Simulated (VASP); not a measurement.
**Gap, carriers and strain in TlBr (Pm-3m)**

Aim: the gap of TlBr, the masses at its band edges and their response to strain. The start is a cell from a database of measured crystal structures.

Calculated with VASP 6.6.1; PBE; plane waves and PAW (Tl_d, Br), in the first sound run; inputs show where later runs differ.

## (1) The structure

Symmetry: Pm-3m, No. 221, cubic system. Conventional cell: a = 3.980 Å, b = 3.980 Å, c = 3.980 Å, α = 90.00°, β = 90.00°, γ = 90.00°. Nearest to Tl lie 8 Br at 3.45 Å. Nearest to Br lie 8 Tl at 3.45 Å. Farther neighbours and most contacts between anions are not listed.

## (2) Relaxation of the atoms

The cell is kept as given; the atoms are relaxed first, so that no residual force shifts the band edges.

File INCAR:

```
SYSTEM = TlBr
PREC = Accurate
ENCUT = 400
EDIFF = 1E-06
NELM = 100
ISMEAR = 0
SIGMA = 0.02
LREAL = .FALSE.
ALGO = Normal
GGA = PE
NBANDS = 16
LORBIT = 11
LWAVE = .FALSE.
LCHARG = .FALSE.
KPAR = 4
IBRION = 2
NSW = 40
ISIF = 2
EDIFFG = -0.005
```

File POSCAR:

```
TlBr
1.0
    3.9800000000      0.0000000000      0.0000000000
    0.0000000000      3.9800000000      0.0000000000
    0.0000000000      0.0000000000      3.9800000000
Tl Br
1 1
Direct
    0.0000000000      0.0000000000      0.0000000000
    0.5000000000      0.5000000000      0.5000000000
```

File KPOINTS:

```
Automatic mesh
0
Gamma
8 8 8
0 0 0
```

The projector-augmented-wave data sets are Tl_d and Br (PBE family, release 64).

On the command line:

```sh
mpirun -np 4 vasp_std
```

The program printed:

```text
[banner, memory and clock lines left out]
running    4 mpi-ranks, on    1 nodes
 distrk:  each k-point on    1 cores,    4 groups
 distr:  one band on    1 cores,    1 groups

 POSCAR found type information on POSCAR TlBr
 POSCAR found :  2 types and       2 ions
 LDA part: xc-table for (Slater+PW92), standard interpolation
 POSCAR, INCAR and KPOINTS ok, starting setup
 FFT: planning ... GRIDC
 FFT: planning ... GRID_SOFT
 FFT: planning ... GRID
 WAVECAR not read
 entering main loop
       N       E                     dE             d eps       ncg     rms          rms(c)
DAV:   1     0.790715511606E+02    0.79072E+02   -0.85582E+03  1176   0.874E+02
DAV:   2    -0.315262528337E+01   -0.82224E+02   -0.80154E+02  1464   0.199E+02
DAV:   3    -0.578622140495E+01   -0.26336E+01   -0.26306E+01  1312   0.326E+01
DAV:   4    -0.579889568522E+01   -0.12674E-01   -0.12674E-01  1440   0.277E+00
DAV:   5    -0.579903360260E+01   -0.13792E-03   -0.13792E-03  1344   0.267E-01    0.279E+00
DAV:   6    -0.555708778050E+01    0.24195E+00   -0.38718E-01  1216   0.317E+00    0.163E+00
DAV:   7    -0.553197845236E+01    0.25109E-01   -0.12233E-01  1248   0.158E+00    0.868E-01
DAV:   8    -0.553268753723E+01   -0.70908E-03   -0.16482E-02  1280   0.851E-01    0.165E-01
DAV:   9    -0.553242279284E+01    0.26474E-03   -0.12543E-03  1296   0.197E-01    0.729E-02
DAV:  10    -0.553254980231E+01   -0.12701E-03   -0.27826E-04  1264   0.884E-02    0.213E-02
DAV:  11    -0.553254914539E+01    0.65692E-06   -0.29105E-05  1336   0.368E-02    0.627E-03
DAV:  12    -0.553254952242E+01   -0.37702E-06   -0.30829E-06  1304   0.883E-03
   1 F= -.55325495E+01 E0= -.55325495E+01  d E =-.553255E+01
 curvature:   0.00 expect dE= 0.000E+00 dE for cont linesearch  0.000E+00
 trial: gam= 0.00000 g(F)=  0.000E+00 g(S)=  0.000E+00 ort = 0.000E+00 (trialstep = 0.100E+01)
 search vector abs. value=  0.100E-09
 reached required accuracy - stopping structural energy minimisation
```

The job ended after 12 s (4 MPI ranks of AMD EPYC 7R43, shared host; peak memory 0.53 GiB).

Lines that name or quote the potential files are left out of all logs, and their timing lines are given in words.

From OUTCAR (step 2):

```text
ion  position               nearest neighbor table
   1  0.000  0.000  0.000-   2 3.45   2 3.45   2 3.45   2 3.45   2 3.45   2 3.45   2 3.45   2 3.45

  LATTYP: Found a simple cubic cell.
 ALAT       =     3.9800000000

 Subroutine GETGRP returns: Found 48 space group operations
 (whereof 48 operations were pure point group operations)

The static configuration has the point symmetry O_h .

 Found     35 irreducible k-points:

   k-points           NKPTS =     35   k-points in BZ     NKDIM =     35   number of bands    NBANDS=     16

   dimension x,y,z NGX =    28 NGY =   28 NGZ =   28
   dimension x,y,z NGXF=    56 NGYF=   56 NGZF=   56

   ENCUT  =  400.0 eV  29.40 Ry    5.42 a.u.   6.49  6.49  6.49*2*pi/ulx,y,z

   NELECT =      20.0000    total number of electrons

 k-points in reciprocal lattice and weights: Automatic mesh
   0.00000000  0.00000000  0.00000000       0.002
   0.12500000  0.00000000  0.00000000       0.012
   0.25000000  0.00000000  0.00000000       0.012
   0.37500000  0.00000000  0.00000000       0.012
   0.50000000  0.00000000  0.00000000       0.006
   0.12500000  0.12500000  0.00000000       0.023
   0.25000000  0.12500000  0.00000000       0.047
   0.37500000  0.12500000  0.00000000       0.047
   0.50000000  0.12500000  0.00000000       0.023
[...]
0.50000000  0.50000000  0.37500000       0.012
   0.50000000  0.50000000  0.50000000       0.002

 average (electrostatic) potential at core
       1 -85.8350       2 -61.9367

 E-fermi :   2.5263

 k-point     1 :       0.0000    0.0000    0.0000
  band No.  band energies     occupation
    ...
      6      -7.5448      2.00000
      7      -2.2664      2.00000
      8       1.0797      2.00000
      9       1.0797      2.00000
     10       1.0797      2.00000
     11       9.3975      0.00000
     12       9.3975      0.00000
     13       9.6120      0.00000
     14       9.6120      0.00000
     15       9.6120      0.00000
    ...

 k-point     2 :       0.1250    0.0000    0.0000
  band No.  band energies     occupation
    ...
      6      -7.5440      2.00000
      7      -2.4013      2.00000
      8       1.1463      2.00000
      9       1.1463      2.00000
     10       1.1655      2.00000
     11       8.1473      0.00000
     12       9.3933      0.00000
     13       9.3933      0.00000
     14       9.4944      0.00000
     15      10.4815      0.00000
    ...

 k-point     3 :       0.2500    0.0000    0.0000
  band No.  band energies     occupation
    ...
      6      -7.5420      2.00000
      7      -2.7204      2.00000
      8       1.3154      2.00000
      9       1.3154      2.00000
     10       1.4625      2.00000
     11       6.4647      0.00000
     12       8.8713      0.00000
     13       8.8713      0.00000
     14       9.7718      0.00000
     15      11.9487      0.00000
    ...

  Total        0.4517004      0.4517004      0.4517004     -0.0000000      0.0000000      0.0000000
  in kB       11.4792054     11.4792054     11.4792054     -0.0000000      0.0000000      0.0000000
  external PRESSURE =      11.4792054 kB  Pullay stress =       0.0000000 kB

  energy-cutoff  :      400.00
  volume of cell :       63.04
      direct lattice vectors                 reciprocal lattice vectors
     3.980000000  0.000000000  0.000000000     0.251256281  0.000000000  0.000000000
     0.000000000  3.980000000  0.000000000     0.000000000  0.251256281  0.000000000
     0.000000000  0.000000000  3.980000000     0.000000000  0.000000000  0.251256281

 POSITION                                       TOTAL-FORCE (eV/Angst)
 -----------------------------------------------------------------------------------
      0.00000      0.00000      0.00000         0.000000      0.000000      0.000000
      1.99000      1.99000      1.99000         0.000000      0.000000      0.000000
 -----------------------------------------------------------------------------------
    total drift:                               -0.000000      0.000000      0.000000

  FREE ENERGIE OF THE ION-ELECTRON SYSTEM (eV)
  ---------------------------------------------------
  free  energy   TOTEN  =        -5.5325495224 eV

  energy  without entropy=       -5.5325495224  energy(sigma->0) =       -5.53254952

 reached required accuracy - stopping structural energy minimisation

 total charge
# of ion       s       p       d       tot
------------------------------------------
    1        1.310   0.131   9.666  11.107
    2        1.615   3.228   0.007   4.850
--------------------------------------------------
tot          2.925   3.359   9.673  15.957

[... 3 further parts left out ...]
```

CONTCAR:

```
TlBr
   1.00000000000000
     3.9800000000000000    0.0000000000000000    0.0000000000000000
     0.0000000000000000    3.9800000000000000    0.0000000000000000
     0.0000000000000000    0.0000000000000000    3.9800000000000000
  Tl              Br
     1     1
Direct
     0.0000000000000000    0.0000000000000000    0.0000000000000000
     0.5000000000000000    0.5000000000000000    0.5000000000000000
```

The gap is read on the k-mesh alone, so it is an upper bound where the band edges lie off the mesh. The run keeps the 48 symmetry operations of its start, so it cannot find a distortion of lower symmetry.

The forces vanish from the start, and no atom moves.

This step gave:

```yaml
scf_cycles: 12
electrons: 20
bands: 16
irreducible_k_points: 35
symmetry_operations: 48
free_energy_toten: -5.533 eV
fermi_energy: 2.526 eV
pressure: 1.148 GPa
metallic: no
valence_top_at_k: 0.5, 0, 0
conduction_bottom_at_k: 0.5, 0, 0
least_direct_gap_at_k: 0.5, 0, 0
gap_on_the_k_mesh: 1.861 eV
least_direct_gap_on_the_k_mesh: 1.861 eV
```

## (3) Bands on a dense mesh

A dense even mesh and a path are solved together, since either alone can miss a band edge.

Changes to INCAR since step 2:

```diff
@@ -10,3 +10,3 @@
 GGA = PE
-NBANDS = 16
+NBANDS = 22
 LORBIT = 11
@@ -15,5 +15,2 @@
 KPAR = 4
-IBRION = 2
-NSW = 40
 ISIF = 2
-EDIFFG = -0.005
```

POSCAR is that of step 2.

File KPOINTS:

```
Automatic mesh
0
Gamma
10 10 10
0 0 0
```

File KPOINTS_OPT:

```
Line mode
24
Line-mode
Reciprocal
  0.00000000   0.00000000   0.00000000 GAMMA
  0.00000000   0.50000000   0.00000000 X

  0.00000000   0.50000000   0.00000000 X
  0.50000000   0.50000000   0.00000000 M

  0.50000000   0.50000000   0.00000000 M
  0.00000000   0.00000000   0.00000000 GAMMA

  0.00000000   0.00000000   0.00000000 GAMMA
  0.50000000   0.50000000   0.50000000 R

  0.50000000   0.50000000   0.50000000 R
  0.00000000   0.50000000   0.00000000 X

  0.50000000   0.50000000   0.00000000 M
  0.50000000   0.50000000   0.50000000 R
```

On the command line:

```sh
mpirun -np 4 vasp_std
```

The program printed:

```text
[... set-up lines as in an earlier step ...]
 entering main loop
       N       E                     dE             d eps       ncg     rms          rms(c)
DAV:   1     0.888085228175E+02    0.88809E+02   -0.80686E+03  2544   0.633E+02
DAV:   2    -0.231721927538E+01   -0.91126E+02   -0.87375E+02  2988   0.176E+02
DAV:   3    -0.577765775687E+01   -0.34604E+01   -0.34456E+01  3032   0.288E+01
DAV:   4    -0.579880090715E+01   -0.21143E-01   -0.21141E-01  2782   0.272E+00
DAV:   5    -0.579905869301E+01   -0.25779E-03   -0.25778E-03  3026   0.296E-01    0.279E+00
DAV:   6    -0.555696861280E+01    0.24209E+00   -0.28523E-01  2674   0.231E+00    0.163E+00
DAV:   7    -0.553228926524E+01    0.24679E-01   -0.10541E-01  2878   0.118E+00    0.859E-01
DAV:   8    -0.553299047564E+01   -0.70121E-03   -0.16353E-02  2776   0.630E-01    0.194E-01
DAV:   9    -0.553248277128E+01    0.50770E-03   -0.16467E-03  2748   0.178E-01    0.684E-02
DAV:  10    -0.553259875288E+01   -0.11598E-03   -0.25092E-04  2866   0.611E-02    0.199E-02
DAV:  11    -0.553260262858E+01   -0.38757E-05   -0.16478E-05  2946   0.220E-02    0.634E-03
DAV:  12    -0.553260294606E+01   -0.31748E-06   -0.18616E-06  2736   0.529E-03
   1 F= -.55326029E+01 E0= -.55326029E+01  d E =-.688555E-16
 Start KPOINTS_OPT (optional k-point list driver)
k-point batch [1-56\144]
       N       E                     dE             ncg
DAV:   1    -0.212361857851E+03   -0.21734E+05     2584
DAV:   2    -0.522482556724E+04   -0.50125E+04     2982
DAV:   3    -0.540272377293E+04   -0.17790E+03     3000
DAV:   4    -0.540377667784E+04   -0.10529E+01     2800
DAV:   5    -0.540378963922E+04   -0.12961E-01     3138
DAV:   6    -0.540378990166E+04   -0.26244E-03     2822
DAV:   7    -0.540378990824E+04   -0.65815E-05     3002
DAV:   8    -0.540378990849E+04   -0.25033E-06     1906
[...]
k-point batch [113-144\144]
       N       E                     dE             ncg
DAV:   1     0.149385426604E+05   -0.18781E+05     1464
DAV:   2     0.120414125065E+05   -0.28971E+04     1738
DAV:   3     0.119467723799E+05   -0.94640E+02     1786
DAV:   4     0.119462299835E+05   -0.54240E+00     1636
DAV:   5     0.119462226860E+05   -0.72975E-02     1654
DAV:   6     0.119462225265E+05   -0.15955E-03     1644
DAV:   7     0.119462225226E+05   -0.38742E-05     1516
DAV:   8     0.119462225224E+05   -0.17054E-06     1256
```

The job ended after 50 s (4 MPI ranks; peak memory 0.72 GiB).

Parts of OUTCAR (step 3):

```text
The static configuration has the point symmetry O_h .

 Found     56 irreducible k-points:

   k-points           NKPTS =     56   k-points in BZ     NKDIM =     56   number of bands    NBANDS=     22

   NELECT =      20.0000    total number of electrons

 E-fermi :   2.4858

 k-point     1 :       0.0000    0.0000    0.0000
  band No.  band energies     occupation
    ...
      6      -7.5448      2.00000
      7      -2.2664      2.00000
      8       1.0796      2.00000
      9       1.0796      2.00000
     10       1.0796      2.00000
     11       9.3974      0.00000
     12       9.3974      0.00000
     13       9.6120      0.00000
     14       9.6120      0.00000
     15       9.6120      0.00000
    ...

 k-point     2 :       0.1000    0.0000    0.0000
  band No.  band energies     occupation
    ...
      6      -7.5443      2.00000
      7      -2.3545      2.00000
      8       1.1228      2.00000
      9       1.1228      2.00000
     10       1.1334      2.00000
     11       8.4655      0.00000
     12       9.4597      0.00000
     13       9.4693      0.00000
     14       9.4693      0.00000
     15      10.2651      0.00000
    ...

  Total        0.4520993      0.4520993      0.4520993      0.0000000      0.0000000      0.0000000
  in kB       11.4893428     11.4893428     11.4893428      0.0000000      0.0000000      0.0000000
  external PRESSURE =      11.4893428 kB  Pullay stress =       0.0000000 kB

 POSITION                                       TOTAL-FORCE (eV/Angst)
 -----------------------------------------------------------------------------------
      0.00000      0.00000      0.00000         0.000000      0.000000      0.000000
      1.99000      1.99000      1.99000         0.000000      0.000000      0.000000
 -----------------------------------------------------------------------------------
    total drift:                                0.000000      0.000000      0.000000

  FREE ENERGIE OF THE ION-ELECTRON SYSTEM (eV)
  ---------------------------------------------------
  free  energy   TOTEN  =        -5.5326029461 eV

  energy  without entropy=       -5.5326029461  energy(sigma->0) =       -5.53260295

 total charge
# of ion       s       p       d       tot
------------------------------------------
    1        1.310   0.131   9.666  11.107
    2        1.615   3.228   0.007   4.849
--------------------------------------------------
tot          2.925   3.359   9.673  15.957

[... 6 parts as in an earlier step ...]

[... 6 further parts left out ...]
```

Numbers from this step:

```yaml
bands: 22
irreducible_k_points: 56
fermi_energy: 2.486 eV
pressure: 1.149 GPa
least_gap_on_mesh_and_path: 1.861 eV
least_direct_gap_on_mesh_and_path: 1.861 eV
```

The electronic bands at the labelled points (eV, zero at the valence-band top; v1 is the highest filled band, c1 the lowest empty one):

```csv
point,v4,v3,v2,v1,c1,c2,c3,c4
Γ,-4.65,-1.30,-1.30,-1.30,7.02,7.02,7.23,7.23
0.48 of the way,-5.07,-1.08,-1.08,-0.96,4.23,6.54,6.54,7.36
X,-5.54,-0.80,-0.80,0.00,1.86,5.77,5.77,8.01
0.48 of the way,-5.04,-2.03,-1.03,-0.76,3.31,5.14,6.34,8.66
M,-3.75,-2.93,-2.93,-0.72,4.87,4.87,7.39,7.70
0.52 of the way,-4.99,-2.13,-0.94,-0.35,3.70,5.49,6.50,8.56
Γ,-4.65,-1.30,-1.30,-1.30,7.02,7.02,7.23,7.23
0.48 of the way,-4.78,-1.82,-1.82,-0.48,4.60,4.60,4.85,9.86
R,-2.75,-1.92,-1.92,-1.92,2.15,2.15,2.15,12.82
0.52 of the way,-4.56,-2.04,-1.39,-1.33,3.60,3.64,6.00,9.77
X,-5.54,-0.80,-0.80,0.00,1.86,5.77,5.77,8.01
jump to M,-3.75,-2.93,-2.93,-0.72,4.87,4.87,7.39,7.70
0.48 of the way,-3.37,-2.53,-2.53,-1.34,3.51,3.51,4.28,9.55
R,-2.75,-1.92,-1.92,-1.92,2.15,2.15,2.15,12.82
```

Of the projections kept (Tl, Br), the largest for each band there; the rest of the weight can lie on other orbitals:

```csv
point,v4,v3,v2,v1,c1,c2,c3,c4
Γ,Tl 0.88,Br 0.96,Br 0.96,Br 0.96,Br 0.55,Br 0.55,Tl 0.78,Tl 0.78
X,Tl 0.78,Br 0.98,Br 0.98,Br 0.63,Tl 0.78,Tl 0.90,Tl 0.90,Br 1.00
M,Tl 0.99,Br 0.89,Br 0.89,Br 1.00,Tl 0.55,Tl 0.55,Tl 1.00,Br 0.65
Γ,Tl 0.88,Br 0.96,Br 0.96,Br 0.96,Br 0.55,Br 0.55,Tl 0.78,Tl 0.78
R,Tl 1.00,Br 0.95,Br 0.95,Br 0.95,Tl 0.92,Tl 0.92,Tl 0.92,Br 0.72
X,Tl 0.78,Br 0.98,Br 0.98,Br 0.63,Tl 0.78,Tl 0.90,Tl 0.90,Br 1.00
```

The electronic bands as a text plot (rows in eV, shown from -5.5 to 7.2 only):

```
    7.0 |+++         ++  ++    +++++                      +
    6.4 |   ++     ++      ++++ ++ ++                +++
    5.9 | +   +++++           +++   ++              +   ++ +
    5.4 |  +      ++       +++ +     +++           +    +
    4.8 |           +++++++           +++++            +  + +
    4.3 |   +        +   +    +            +         ++    +
    3.8 |           +     ++++           +  +     +++       ++
    3.2 |    +     +                      +      +++ ++      ++
    2.7 |     +                            +++  +++    +      ++
    2.2 |      + ++                          +++++      +      ++
    1.6 |       +                                        +
    1.1 |
    0.6 |
    0.0 |      ***                                      **
   -0.5 |    **   *  *****  ***      ****             **
   -1.0 | ***********     ******** **    *           ********
   -1.5 |*        * *     *   **********  **      *** **     ***
   -2.1 |          ***   *   *          **************        ***
   -2.6 |            ** *****                 **           ***  *
   -3.1 |              **                    *  **        *  ***
   -3.7 |              *                   **     *       ***
   -4.2 |             * **                *        *
   -4.7 |***        **    ****************          **
   -5.3 |   ********                                  ****
         Γ      X      M          Γ            R        X|M     R
```

At this level the gap is 1.86 eV.

The path shows a direct gap of 1.86 eV (valence top at X, conduction bottom at X).

(Continued in part 2 of 7.)

[Lines on the potential files, build, host, timing and source positions are cut from VASP's logs without a mark.]

[Logs are printed without paths, hosts, clocks, repeated set-up lines and the standing remarks that a program may print on its own settings, such as how far it seeks lower states.]

[Hosts, paths, dates, database ids (printed as entryN), source tags and the programs' standing remarks are cut or masked in the printed files.]

[In band tables of VASP the shares of atoms and orbitals are scaled to a sum of 1 inside the atoms' spheres.]

[Gaps and slopes under strain along one axis are those of the sampled path and mesh points; where strain splits equal valleys, another of them can be the edge.]
